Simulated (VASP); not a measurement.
# Rb2LuCuCl6 (Fm-3m) in VASP: single point with PBEsol

Aim: the single point of Rb2LuCuCl6 with PBEsol.

All numbers are computed with VASP 6.6.1; they aren't measurements. Logs are shortened: lines on timing, memory, paths and dates and some standing lists are left out, and cuts for length are marked.

## 1. The cell of the first run

Symmetry: Fm-3m, No. 225, cubic system. Conventional cell: a = 10.322 Å, b = 10.322 Å, c = 10.322 Å, α = 90.00°, β = 90.00°, γ = 90.00°. Within 4.8 Å of Rb (site symmetry -43m) lie 12 Cl at 3.65 Å and 4 Cu at 4.47 Å and 4 Lu at 4.47 Å. Lu (site symmetry m-3m) has 6 Cl at 2.59 Å within 3.4 Å. Cu (site symmetry m-3m) has 6 Cl at 2.57 Å within 3.4 Å. Cl (site symmetry 4mm) has 1 Cu at 2.57 Å and 1 Lu at 2.59 Å within 3.4 Å.

## 2. Single point, PBEsol

Contents of INCAR:

```
SYSTEM = Rb2LuCuCl6
  PREC = Accurate
  ENCUT = 600
  EDIFF = 1E-6
  ISMEAR = 0
  SIGMA = 0.01
  LREAL = .False.
  LASPH = .True.
  NELM = 120
  ALGO = Normal
  ISIF = 2
  LWAVE = .False.
  LCHARG = .False.
  GGA = PS
  NBANDS = 59
  GGA_COMPAT = .False.
```

Contents of KPOINTS:

```
Automatic mesh
0
Gamma
  3 3 3
  0 0 0
```

Contents of POSCAR:

```
Rb2LuCuCl6
1.0
    7.2984170000      0.0000000000      0.0000000000
    3.6492085000      6.3206145294      0.0000000000
    3.6492085000      2.1068715098      5.9591325267
Rb Lu Cu Cl
2 1 1 6
Direct
    0.7500000000      0.7500000000      0.7500000000
    0.2500000000      0.2500000000      0.2500000000
    0.0000000000      0.0000000000      0.0000000000
    0.5000000000      0.5000000000      0.5000000000
    0.7494350000      0.2505650000      0.2505650000
    0.2505650000      0.2505650000      0.7494350000
    0.2505650000      0.7494350000      0.7494350000
    0.2505650000      0.7494350000      0.2505650000
    0.7494350000      0.2505650000      0.7494350000
    0.7494350000      0.7494350000      0.2505650000
```

Potentials or basis: VASP PAW PBE potentials, release 64 (Rb_sv, Lu, Cu, Cl).

The run is started by

```bash
> cat potpaw_PBE.64/Rb_sv/POTCAR potpaw_PBE.64/Lu/POTCAR potpaw_PBE.64/Cu/POTCAR potpaw_PBE.64/Cl/POTCAR > POTCAR
> mpirun -np 1 vasp_std > vasp.out
```

OUTCAR:

```text
SYSTEM = Rb2LuCuCl6
   PREC = Accurate
   ENCUT = 600
   EDIFF = 1E-6
   ISMEAR = 0
   LREAL = .False.
   LASPH = .True.
   NELM = 120
   ISIF = 2
   GGA = PS

 ion  position               nearest neighbor table
   1  0.750  0.750  0.750-   6 3.65   9 3.65   6 3.65   9 3.65   7 3.65   7 3.65   5 3.65   5 3.65
                             8 3.65  10 3.65  10 3.65   8 3.65   3 4.47   3 4.47   3 4.47   3 4.47
   2  0.250  0.250  0.250-   8 3.65  10 3.65  10 3.65   8 3.65   5 3.65   5 3.65   7 3.65   7 3.65
                             9 3.65   6 3.65   6 3.65   9 3.65   3 4.47   3 4.47   3 4.47   3 4.47
   3  0.000  0.000  0.000-   5 2.59   7 2.59   6 2.59   8 2.59   9 2.59  10 2.59   1 4.47   2 4.47
                             1 4.47   2 4.47   1 4.47   2 4.47   1 4.47   2 4.47
   4  0.500  0.500  0.500-   5 2.57   7 2.57   6 2.57   8 2.57   9 2.57  10 2.57
   5  0.749  0.251  0.251-   4 2.57   3 2.59   2 3.65   2 3.65   1 3.65   1 3.65
   6  0.251  0.251  0.749-   4 2.57   3 2.59   1 3.65   1 3.65   2 3.65   2 3.65
   7  0.251  0.749  0.749-   4 2.57   3 2.59   1 3.65   1 3.65   2 3.65   2 3.65
   8  0.251  0.749  0.251-   4 2.57   3 2.59   2 3.65   2 3.65   1 3.65   1 3.65
   9  0.749  0.251  0.749-   4 2.57   3 2.59   1 3.65   1 3.65   2 3.65   2 3.65
  10  0.749  0.749  0.251-   4 2.57   3 2.59   2 3.65   2 3.65   1 3.65   1 3.65

  LATTYP: Found a face centered cubic cell.
 ALAT       =    10.3215203052

  Lattice vectors:

 A1 = (   7.2984170000,   0.0000000000,   0.0000000000)
 A2 = (   3.6492085000,   6.3206145294,   0.0000000000)
 A3 = (   3.6492085000,   2.1068715098,   5.9591325267)

Analysis of symmetry for initial positions (statically):
=====================================================================
 Subroutine PRICEL returns:
 Original cell was already a primitive cell.

 Routine SETGRP: Setting up the symmetry group for a
 face centered cubic supercell.

 Subroutine GETGRP returns: Found 48 space group operations
 (whereof 48 operations were pure point group operations)
 out of a pool of 48 trial point group operations.

The static configuration has the point symmetry O_h .

Analysis of symmetry for dynamics (positions and initial velocities):
=====================================================================
 Subroutine PRICEL returns:
 Original cell was already a primitive cell.

 Routine SETGRP: Setting up the symmetry group for a
 face centered cubic supercell.

 Subroutine GETGRP returns: Found 48 space group operations
 (whereof 48 operations were pure point group operations)
 out of a pool of 48 trial point group operations.

The dynamic configuration has the point symmetry O_h .

 Subroutine INISYM returns: Found 48 space group operations
 (whereof 48 operations are pure point group operations),
 and found     1 'primitive' translations

----------------------------------------------------------------------------------------

                                     Primitive cell

  volume of cell :     274.8976

  direct lattice vectors                    reciprocal lattice vectors
     7.298417000  0.000000000  0.000000000     0.137016013 -0.079106232 -0.055936553
     3.649208500  6.320614529  0.000000000     0.000000000  0.158212464 -0.055936553
     3.649208500  2.106871510  5.959132527     0.000000000  0.000000000  0.167809659

  length of vectors
     7.298417000  7.298417000  7.298417000     0.167809659  0.167809659  0.167809659

  position of ions in fractional coordinates (direct lattice)
     0.750000000  0.750000000  0.750000000
     0.250000000  0.250000000  0.250000000
     0.000000000  0.000000000  0.000000000
     0.500000000  0.500000000  0.500000000
     0.749435000  0.250565000  0.250565000
     0.250565000  0.250565000  0.749435000
     0.250565000  0.749435000  0.749435000
     0.250565000  0.749435000  0.250565000
     0.749435000  0.250565000  0.749435000
     0.749435000  0.749435000  0.250565000

  ion indices of the primitive-cell ions
   primitive index   ion index
                 1           1
                 2           2
                 3           3
                 4           4
                 5           5
                 6           6
                 7           7
                 8           8
                 9           9
                10          10

----------------------------------------------------------------------------------------

 KPOINTS: Automatic mesh

Automatic generation of k-mesh.
 Grid dimensions read from file:
 generate k-points for:    3    3    3

 Generating k-lattice:

  Cartesian coordinates                     Fractional coordinates (reciprocal lattice)
     0.045672004 -0.026368744 -0.018645518     0.333333333  0.000000000  0.000000000
     0.000000000  0.052737488 -0.018645518     0.000000000  0.333333333  0.000000000
     0.000000000  0.000000000  0.055936553     0.000000000  0.000000000  0.333333333

  Length of vectors
     0.055936553  0.055936553  0.055936553

  Shift w.r.t. Gamma in fractional coordinates (k-lattice)
     0.000000000  0.000000000  0.000000000

 Subroutine IBZKPT returns following result:
 ===========================================

 Found      4 irreducible k-points:

 Following reciprocal coordinates:
            Coordinates               Weight
  0.000000  0.000000  0.000000      1.000000
  0.333333  0.000000 -0.000000      8.000000
  0.333333  0.333333 -0.000000      6.000000
 -0.333333  0.333333 -0.000000     12.000000
   k-points           NKPTS =      4   k-points in BZ     NKDIM =      4   number of bands    NBANDS=     59
   number of dos      NEDOS =    301   number of ions     NIONS =     10
   total plane-waves  NPLWV = 216000
   dimension x,y,z NGX =    60 NGY =   60 NGZ =   60
   dimension x,y,z NGXF=   120 NGYF=  120 NGZF=  120
   ions per type =               2   1   1   6
   NGX,Y,Z   is equivalent  to a cutoff of  13.67, 13.67, 13.67 a.u.
   NGXF,Y,Z  is equivalent  to a cutoff of  27.33, 27.33, 27.33 a.u.
 SYSTEM =  Rb2LuCuCl6
   PREC   = accura    normal or accurate (medium, high low for compatibility)
   ISTART =      0    job   : 0-new  1-cont  2-samecut
   ICHARG =      2    charge: 1-file 2-atom 10-const
   ISPIN  =      1    spin polarized calculation?
   LNONCOLLINEAR =      F non collinear calculations
   LSORBIT =      F    spin-orbit coupling
   LASPH  =      T    aspherical Exc in radial PAW
   ENCUT  =  600.0 eV  44.10 Ry    6.64 a.u.  14.58 14.58 14.58*2*pi/ulx,y,z
   NELM   =    120;   NELMIN=  2; NELMDL= -5     # of ELM steps
   EDIFF  = 0.1E-05   stopping-criterion for ELM
   LREAL  =      F    real-space projection
   EDIFFG = 0.1E-04   stopping-criterion for IOM
   NSW    =      0    number of steps for IOM
   IBRION =     -1    ionic relax: 0-MD 1-quasi-New 2-CG
   NFREE  =      0    steps in history (QN), initial steepest desc. (CG)
   ISIF   =      2    stress and relaxation
   ISYM   =      2    0-nonsym 1-usesym 2-fastsym
   POTIM  = 0.5000    time-step for ionic-motion
   TEBEG  =    0.0;   TEEND  =   0.0 temperature during run
   PSTRESS=    0.0 pullay stress
   NELECT =      96.0000    total number of electrons
   NUPDOWN=      -1.0000    fix difference up-down
   EMIN   =  10.00;   EMAX   =-10.00  energy-range for DOS
   EFERMI =   0.00;   METHOD = LEGACY
   ISMEAR =     0;   SIGMA  =   0.01  broadening in eV -4-tet -1-fermi 0-gaus
   EFERMI_NEDOS =   21; number of points for ismear=-14 and -15
   IALGO  =     38    algorithm
   IMIX   =      4    mixing-type and parameters
     AMIX     =   0.40;   BMIX     =  1.00
     AMIX_MAG =   1.60;   BMIX_MAG =  1.00
  volume/ion in A,a.u.               =      27.49       185.51
  Fermi-wavevector in a.u.,A,eV,Ry     =   1.152856  2.178581 18.083176  1.329076
  Thomas-Fermi vector in A             =   2.289504
   LORBIT       =      0    0 simple, 1 ext, 2 COOP (PROOUT), +10 PAW based schemes
   GGA     = PS    functional components
   LHFCALC =     F    Hartree Fock is set to
   AEXX    =    0.0000 exact exchange contribution
   IVDW    =     0    specifies the selected vdW correction
   LEPSILON=     F    determine dielectric tensor
   LRPA    =     F    only Hartree local field effects (RPA)
 non-spin polarized calculation
 Gauss-broadening in eV      SIGMA  =   0.01
  energy-cutoff  :      600.00
  volume of cell :      274.90
 maximum number of plane-waves:      9257
 NGX is ok and might be reduce to    60
   NGX = 29   NGY = 29   NGZ = 29

 number of electron      96.0000007 magnetization

 Free energy of the ion-electron system (eV)
  ---------------------------------------------------
  ext. energy  EPLUGINS =         0.00000000
  ---------------------------------------------------
  free energy    TOTEN  =       -40.76880112 eV

  energy without entropy =      -40.76880112  energy(sigma->0) =      -40.76880112

 E-fermi :   1.7495     XC(G=0):  -8.6403

 val. band max:        1.6429788243   @ k =   0.3333   0.0000  -0.0000
 cond. band min:       3.8148349128   @ k =   0.0000   0.0000   0.0000
 fundamental gap:      2.1718560885
 Fermi energy:         1.7494512542

 k-point     1 :       0.0000    0.0000    0.0000
  band No.  band energies     occupation
      1     -54.5665      2.00000
      2     -25.3022      2.00000
      3     -25.3022      2.00000
      4     -25.3022      2.00000
      5     -24.8041      2.00000
      6     -24.8004      2.00000
[... 51 lines left out ...]
     58       6.5600      0.00000
     59       6.5600      0.00000

 k-point     2 :       0.3333    0.0000   -0.0000
  band No.  band energies     occupation
      1     -54.5665      2.00000
      2     -25.3024      2.00000
      3     -25.3022      2.00000
      4     -25.3022      2.00000
      5     -24.8030      2.00000
      6     -24.8012      2.00000
[... 51 lines left out ...]
     58       7.0038      0.00000
     59       7.2522      0.00000

 k-point     3 :       0.3333    0.3333   -0.0000
  band No.  band energies     occupation
      1     -54.5665      2.00000
      2     -25.3024      2.00000
      3     -25.3023      2.00000
      4     -25.3023      2.00000
      5     -24.8029      2.00000
      6     -24.8012      2.00000
[... 51 lines left out ...]
     58       7.5838      0.00000
     59       7.5842      0.00000

 k-point     4 :      -0.3333    0.3333   -0.0000
  band No.  band energies     occupation
      1     -54.5665      2.00000
      2     -25.3024      2.00000
      3     -25.3024      2.00000
      4     -25.3023      2.00000
      5     -24.8020      2.00000
      6     -24.8020      2.00000
[... 51 lines left out ...]
     58       7.8481      0.00000
     59       7.9027      0.00000

------------------------ aborting loop because EDIFF is reached ----------------------------------------

  FORCE on cell =-STRESS in cart. coord.  units (eV):
  Direction    XX          YY          ZZ          XY          YZ          ZX
  --------------------------------------------------------------------------------------
  -------------------------------------------------------------------------------------
  Total       -3.0883368     -3.0883368     -3.0883368      0.0000000      0.0000000     -0.0000000
  in kB      -17.9996563    -17.9996563    -17.9996563      0.0000000      0.0000000     -0.0000000
  external PRESSURE =     -17.9996563 kB  Pullay stress =       0.0000000 kB

 VOLUME and BASIS-vectors are now :
 -----------------------------------------------------------------------------
  energy-cutoff  :      600.00
  volume of cell :      274.90
      direct lattice vectors                 reciprocal lattice vectors
     7.298417000  0.000000000  0.000000000     0.137016013 -0.079106232 -0.055936553
     3.649208500  6.320614529  0.000000000     0.000000000  0.158212464 -0.055936553
     3.649208500  2.106871510  5.959132527     0.000000000  0.000000000  0.167809659

 POSITION                                       TOTAL-FORCE (eV/Angst)
 -----------------------------------------------------------------------------------
     10.94763      6.32061      4.46935         0.000000      0.000000      0.000000
      3.64921      2.10687      1.48978        -0.000000      0.000000      0.000000
      0.00000      0.00000      0.00000         0.000000      0.000000      0.000000
      7.29842      4.21374      2.97957         0.000000      0.000000      0.000000
      7.29842      2.11163      1.49315        -0.000000      0.072525      0.051283
      5.47794      3.16269      4.46598         0.062809      0.036263     -0.051283
      7.29842      6.31585      4.46598         0.000000     -0.072525     -0.051283
      5.47794      5.26480      1.49315         0.062809     -0.036263      0.051283
      9.11890      3.16269      4.46598        -0.062809      0.036263     -0.051283
      9.11890      5.26480      1.49315        -0.062809     -0.036263      0.051283
 -----------------------------------------------------------------------------------
    total drift:                                0.000000     -0.000000     -0.000000

  FREE ENERGIE OF THE ION-ELECTRON SYSTEM (eV)
  ---------------------------------------------------
  free  energy   TOTEN  =       -40.7688011234 eV

  energy  without entropy=      -40.7688011234  energy(sigma->0) =      -40.76880112
```

Run time: 2.3 min. Hardware: 1 thread of Intel Xeon (Emerald Rapids), shared host; peak memory 0.51 GiB.

What came out:

| Item | Value |
| --- | --- |
| Free energy | -40.7688 eV |
| Pressure | -1.8 GPa |
| Largest force | 0.089 eV/Å |
| Band gap on the k mesh | 2.17 eV (least direct gap 2.33 eV) |

Forces in eV/Å, atoms in the order of the input:
```
Rb   0.000  0.000  0.000
Rb   0.000  0.000  0.000
Lu   0.000  0.000  0.000
Cu   0.000  0.000  0.000
Cl   0.000  0.073  0.051
Cl   0.063  0.036 -0.051
Cl   0.000 -0.073 -0.051
Cl   0.063 -0.036  0.051
Cl  -0.063  0.036 -0.051
Cl  -0.063 -0.036  0.051
```

Levels at points of the mesh, in eV from the valence-band top:
```tsv
k point	band 45	band 46	band 47	band 48	band 49	band 50	band 51	band 52
(0.00, 0.00, 0.00)	-0.61	-0.61	-0.16	-0.16	2.17	3.13	3.13	3.13
```

Caveat: the PAW data sets were made with another functional, which shifts forces and pressure a little; spin-orbit coupling is left out, which moves the levels of the heavy elements; an odd mesh through Γ misses points on the zone boundary, where band edges can lie.
